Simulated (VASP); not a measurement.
# YSb (Fm-3m) in VASP: single point with PBEsol

Aim: the single point of YSb with PBEsol.

Program: VASP 6.6.1. These are calculated values, not measurements. Logs are shortened: lines on timing, memory, paths and dates and some standing lists are left out, and cuts for length are marked.

## 1. The cell of the first run

It takes space group Fm-3m (No. 225, cubic). The conventional cell has a = 6.190 Å, b = 6.190 Å, c = 6.190 Å, α = 90.00°, β = 90.00°, γ = 90.00°. Y (site symmetry m-3m) has 6 Sb at 3.10 Å within 4.1 Å. Within 4.1 Å of Sb (site symmetry m-3m) lie 6 Y at 3.10 Å.

## 2. Single point, PBEsol

File INCAR:

```
ALGO = Normal
EDIFF = 1E-6
ENCUT = 500
GGA = PS
GGA_COMPAT = F
ISIF = 2
ISMEAR = 0
LASPH = T
LCHARG = F
LREAL = F
LWAVE = F
NBANDS = 15
NELM = 120
PREC = Accurate
SIGMA = 0.05
```

File KPOINTS:

```
k-points
0
Gamma
  10 10 10
```

File POSCAR:

```
YSb
1.0
    0.0000000000      3.0950000000      3.0950000000
    3.0950000000      0.0000000000      3.0950000000
    3.0950000000      3.0950000000      0.0000000000
Y Sb
1 1
Direct
    0.5000000000      0.5000000000      0.5000000000
    0.0000000000      0.0000000000      0.0000000000
```

Potentials or basis: VASP PAW PBE potentials, release 64 (Y_sv, Sb).

The run is started by

```bash
cat potpaw_PBE.64/Y_sv/POTCAR potpaw_PBE.64/Sb/POTCAR > POTCAR
mpirun -np 1 vasp_std > vasp.out
```

OUTCAR:

```text
EDIFF = 1E-6
   ENCUT = 500
   GGA = PS
   ISIF = 2
   ISMEAR = 0
   LASPH = T
   LREAL = F
   NELM = 120
   PREC = Accurate

 ion  position               nearest neighbor table
   1  0.500  0.500  0.500-   2 3.10   2 3.10   2 3.10   2 3.10   2 3.10   2 3.10
   2  0.000  0.000  0.000-   1 3.10   1 3.10   1 3.10   1 3.10   1 3.10   1 3.10

  LATTYP: Found a face centered cubic cell.
 ALAT       =     6.1900000000

  Lattice vectors:

 A1 = (   0.0000000000,   3.0950000000,   3.0950000000)
 A2 = (   3.0950000000,   0.0000000000,   3.0950000000)
 A3 = (   3.0950000000,   3.0950000000,   0.0000000000)

Analysis of symmetry for initial positions (statically):
=====================================================================
 Subroutine PRICEL returns:
 Original cell was already a primitive cell.

 Routine SETGRP: Setting up the symmetry group for a
 face centered cubic supercell.

 Subroutine GETGRP returns: Found 48 space group operations
 (whereof 48 operations were pure point group operations)
 out of a pool of 48 trial point group operations.

The static configuration has the point symmetry O_h .

Analysis of symmetry for dynamics (positions and initial velocities):
=====================================================================
 Subroutine PRICEL returns:
 Original cell was already a primitive cell.

 Routine SETGRP: Setting up the symmetry group for a
 face centered cubic supercell.

 Subroutine GETGRP returns: Found 48 space group operations
 (whereof 48 operations were pure point group operations)
 out of a pool of 48 trial point group operations.

The dynamic configuration has the point symmetry O_h .

 Subroutine INISYM returns: Found 48 space group operations
 (whereof 48 operations are pure point group operations),
 and found     1 'primitive' translations

----------------------------------------------------------------------------------------

                                     Primitive cell

  volume of cell :      59.2942

  direct lattice vectors                    reciprocal lattice vectors
     0.000000000  3.095000000  3.095000000    -0.161550889  0.161550889  0.161550889
     3.095000000  0.000000000  3.095000000     0.161550889 -0.161550889  0.161550889
     3.095000000  3.095000000  0.000000000     0.161550889  0.161550889 -0.161550889

  length of vectors
     4.376990976  4.376990976  4.376990976     0.279814347  0.279814347  0.279814347

  position of ions in fractional coordinates (direct lattice)
     0.500000000  0.500000000  0.500000000
     0.000000000  0.000000000  0.000000000

  ion indices of the primitive-cell ions
   primitive index   ion index
                 1           1
                 2           2

----------------------------------------------------------------------------------------

 KPOINTS: k-points

Automatic generation of k-mesh.
 Grid dimensions read from file:
 generate k-points for:   10   10   10

 Generating k-lattice:

  Cartesian coordinates                     Fractional coordinates (reciprocal lattice)
    -0.016155089  0.016155089  0.016155089     0.100000000  0.000000000  0.000000000
     0.016155089 -0.016155089  0.016155089     0.000000000  0.100000000  0.000000000
     0.016155089  0.016155089 -0.016155089     0.000000000  0.000000000  0.100000000

  Length of vectors
     0.027981435  0.027981435  0.027981435

  Shift w.r.t. Gamma in fractional coordinates (k-lattice)
     0.000000000  0.000000000  0.000000000

 Subroutine IBZKPT returns following result:
 ===========================================

 Found     47 irreducible k-points:

 Following reciprocal coordinates:
            Coordinates               Weight
  0.000000  0.000000  0.000000      1.000000
  0.100000  0.000000  0.000000      8.000000
  0.200000  0.000000  0.000000      8.000000
  0.300000  0.000000  0.000000      8.000000
  0.400000  0.000000  0.000000      8.000000
  0.500000  0.000000  0.000000      4.000000
[... 16 lines left out ...]
  0.300000  0.300000  0.000000      6.000000
  0.400000  0.300000  0.000000     24.000000
 [... further k-points ...]
   k-points           NKPTS =     47   k-points in BZ     NKDIM =     47   number of bands    NBANDS=     15
   number of dos      NEDOS =    301   number of ions     NIONS =      2
   total plane-waves  NPLWV =  32768
   dimension x,y,z NGX =    32 NGY =   32 NGZ =   32
   dimension x,y,z NGXF=    64 NGYF=   64 NGZF=   64
   ions per type =               1   1
   NGX,Y,Z   is equivalent  to a cutoff of  12.15, 12.15, 12.15 a.u.
   NGXF,Y,Z  is equivalent  to a cutoff of  24.31, 24.31, 24.31 a.u.
 SYSTEM =  unknown system
   PREC   = accura    normal or accurate (medium, high low for compatibility)
   ISTART =      0    job   : 0-new  1-cont  2-samecut
   ICHARG =      2    charge: 1-file 2-atom 10-const
   ISPIN  =      1    spin polarized calculation?
   LNONCOLLINEAR =      F non collinear calculations
   LSORBIT =      F    spin-orbit coupling
   LASPH  =      T    aspherical Exc in radial PAW
   ENCUT  =  500.0 eV  36.75 Ry    6.06 a.u.   7.98  7.98  7.98*2*pi/ulx,y,z
   NELM   =    120;   NELMIN=  2; NELMDL= -5     # of ELM steps
   EDIFF  = 0.1E-05   stopping-criterion for ELM
   LREAL  =      F    real-space projection
   EDIFFG = 0.1E-04   stopping-criterion for IOM
   NSW    =      0    number of steps for IOM
   IBRION =     -1    ionic relax: 0-MD 1-quasi-New 2-CG
   NFREE  =      0    steps in history (QN), initial steepest desc. (CG)
   ISIF   =      2    stress and relaxation
   ISYM   =      2    0-nonsym 1-usesym 2-fastsym
   POTIM  = 0.5000    time-step for ionic-motion
   TEBEG  =    0.0;   TEEND  =   0.0 temperature during run
   PSTRESS=    0.0 pullay stress
   NELECT =      16.0000    total number of electrons
   NUPDOWN=      -1.0000    fix difference up-down
   EMIN   =  10.00;   EMAX   =-10.00  energy-range for DOS
   EFERMI =   0.00;   METHOD = LEGACY
   ISMEAR =     0;   SIGMA  =   0.05  broadening in eV -4-tet -1-fermi 0-gaus
   EFERMI_NEDOS =   21; number of points for ismear=-14 and -15
   IALGO  =     38    algorithm
   IMIX   =      4    mixing-type and parameters
     AMIX     =   0.40;   BMIX     =  1.00
     AMIX_MAG =   1.60;   BMIX_MAG =  1.00
  volume/ion in A,a.u.               =      29.65       200.07
  Fermi-wavevector in a.u.,A,eV,Ry     =   1.057899  1.999139 15.226962  1.119150
  Thomas-Fermi vector in A             =   2.193189
   LORBIT       =      0    0 simple, 1 ext, 2 COOP (PROOUT), +10 PAW based schemes
   GGA     = PS    functional components
   LHFCALC =     F    Hartree Fock is set to
   AEXX    =    0.0000 exact exchange contribution
   IVDW    =     0    specifies the selected vdW correction
   LEPSILON=     F    determine dielectric tensor
   LRPA    =     F    only Hartree local field effects (RPA)
 non-spin polarized calculation
 Gauss-broadening in eV      SIGMA  =   0.05
  energy-cutoff  :      500.00
  volume of cell :       59.29
 maximum number of plane-waves:      1524
   NGX = 15   NGY = 15   NGZ = 15

 number of electron      15.9999999 magnetization

 Free energy of the ion-electron system (eV)
  ---------------------------------------------------
  ext. energy  EPLUGINS =         0.00000000
  ---------------------------------------------------
  free energy    TOTEN  =       -13.76426637 eV

  energy without entropy =      -13.76320499  energy(sigma->0) =      -13.76373568

 E-fermi :   5.0660     XC(G=0):  -9.7915

 val. band max:        5.0560118017   @ k =   0.1000   0.0000   0.0000
 cond. band min:       5.0935028184   @ k =   0.5000   0.4000   0.0000
 fundamental gap:      0.0374910167
 Fermi energy:         5.0660353409

 k-point     1 :       0.0000    0.0000    0.0000
  band No.  band energies     occupation
      1     -37.8009      2.00000
      2     -17.7821      2.00000
      3     -17.7821      2.00000
      4     -17.7821      2.00000
      5      -4.8639      2.00000
      6       5.7400      0.00000
      7       5.7400      0.00000
      8       5.7400      0.00000
      9       6.0640      0.00000
     10       6.0640      0.00000
     11       6.0640      0.00000
     12       6.6845      0.00000
     13       6.6845      0.00000
     14       8.8472      0.00000
     15      11.4787      0.00000

 k-point     2 :       0.1000    0.0000    0.0000
  band No.  band energies     occupation
      1     -37.8005      2.00000
      2     -17.7921      2.00000
      3     -17.7826      2.00000
      4     -17.7826      2.00000
      5      -4.7588      2.00000
      6       4.6848      2.00000
      7       5.0560      1.22322
      8       5.0560      1.22321
      9       6.2543      0.00000
     10       6.2543      0.00000
     11       6.4818      0.00000
     12       7.4521      0.00000
     13       7.4521      0.00000
     14       9.5309      0.00000
     15      11.7865      0.00000

 k-point     3 :       0.2000    0.0000    0.0000
  band No.  band energies     occupation
      1     -37.7992      2.00000
      2     -17.8180      2.00000
      3     -17.7837      2.00000
      4     -17.7837      2.00000
      5      -4.4610      2.00000
      6       3.3113      2.00000
      7       4.2798      2.00000
      8       4.2798      2.00000
      9       6.5842      0.00000
     10       6.5842      0.00000
     11       6.6773      0.00000
     12       8.6866      0.00000
     13       8.6866      0.00000
     14      10.6810      0.00000
     15      12.3274      0.00000
[... 343 lines left out ...]
 k-point    23 :       0.3000    0.3000    0.0000
  band No.  band energies     occupation
      1     -37.7965      2.00000
      2     -17.8369      2.00000
      3     -17.8039      2.00000
      4     -17.8039      2.00000
      5      -3.9933      2.00000
      6       2.1237      2.00000
      7       4.3530      2.00000
      8       4.3530      2.00000
      9       4.9350      1.99979
     10       7.1902      0.00000
     11       8.4929      0.00000
     12       8.4929      0.00000
     13       8.5837      0.00000
     14      10.5366      0.00000
     15      13.9539      0.00000

 k-point    24 :       0.4000    0.3000    0.0000
  band No.  band energies     occupation
      1     -37.7954      2.00000
      2     -17.8501      2.00000
      3     -17.8097      2.00000
      4     -17.8070      2.00000
      5      -3.8022      2.00000
      6       1.9644      2.00000
      7       3.7339      2.00000
      8       4.1404      2.00000
      9       5.2605      0.00000
     10       7.5480      0.00000
     11       8.3518      0.00000
     12       8.6052      0.00000
     13       9.2349      0.00000
     14       9.7804      0.00000
     15      13.4645      0.00000

 [... further k-points ...]

------------------------ aborting loop because EDIFF is reached ----------------------------------------

  FORCE on cell =-STRESS in cart. coord.  units (eV):
  Direction    XX          YY          ZZ          XY          YZ          ZX
  --------------------------------------------------------------------------------------
  -------------------------------------------------------------------------------------
  Total       -0.7812900     -0.7812900     -0.7812900      0.0000000      0.0000000     -0.0000000
  in kB      -21.1111012    -21.1111012    -21.1111012      0.0000000      0.0000000     -0.0000000
  external PRESSURE =     -21.1111012 kB  Pullay stress =       0.0000000 kB

 VOLUME and BASIS-vectors are now :
 -----------------------------------------------------------------------------
  energy-cutoff  :      500.00
  volume of cell :       59.29
      direct lattice vectors                 reciprocal lattice vectors
     0.000000000  3.095000000  3.095000000    -0.161550889  0.161550889  0.161550889
     3.095000000  0.000000000  3.095000000     0.161550889 -0.161550889  0.161550889
     3.095000000  3.095000000  0.000000000     0.161550889  0.161550889 -0.161550889

 POSITION                                       TOTAL-FORCE (eV/Angst)
 -----------------------------------------------------------------------------------
      3.09500      3.09500      3.09500        -0.000000      0.000000      0.000000
      0.00000      0.00000      0.00000         0.000000     -0.000000     -0.000000
 -----------------------------------------------------------------------------------
    total drift:                               -0.000000     -0.000000      0.000000

  FREE ENERGIE OF THE ION-ELECTRON SYSTEM (eV)
  ---------------------------------------------------
  free  energy   TOTEN  =       -13.7642663702 eV

  energy  without entropy=      -13.7632049917  energy(sigma->0) =      -13.76373568
```

It took 38 s on 1 thread of Intel Xeon 8481C, shared host; peak memory 0.22 GiB.

What came out:

* Free energy: -13.7643 eV
* Pressure: -2.1 GPa
* Band gap on the k mesh: zero (bands 8 and 9 overlap by 1.22 eV)

Levels at points of the mesh, in eV from the Fermi level:
```csv
k point,band 4,band 5,band 6,band 7,band 8,band 9,band 10,band 11,band 12,band 13
"(0.00, 0.00, 0.00)",-22.85,-9.93,0.67,0.67,0.67,1.00,1.00,1.00,1.62,1.62
"(0.50, 0.00, 0.00)",-22.85,-8.46,-4.28,-1.85,-1.85,2.80,2.80,3.04,3.25,5.97
"(0.50, 0.50, 0.00)",-22.88,-8.76,-2.97,-0.81,-0.81,-0.55,2.45,2.76,3.46,3.46
```

Caveat: the PAW data sets were made with another functional, which shifts forces and pressure a little; spin-orbit coupling is left out, which moves the levels of the heavy elements.

The gap in the log of VASP goes by the Fermi energy; the results here count the filled bands.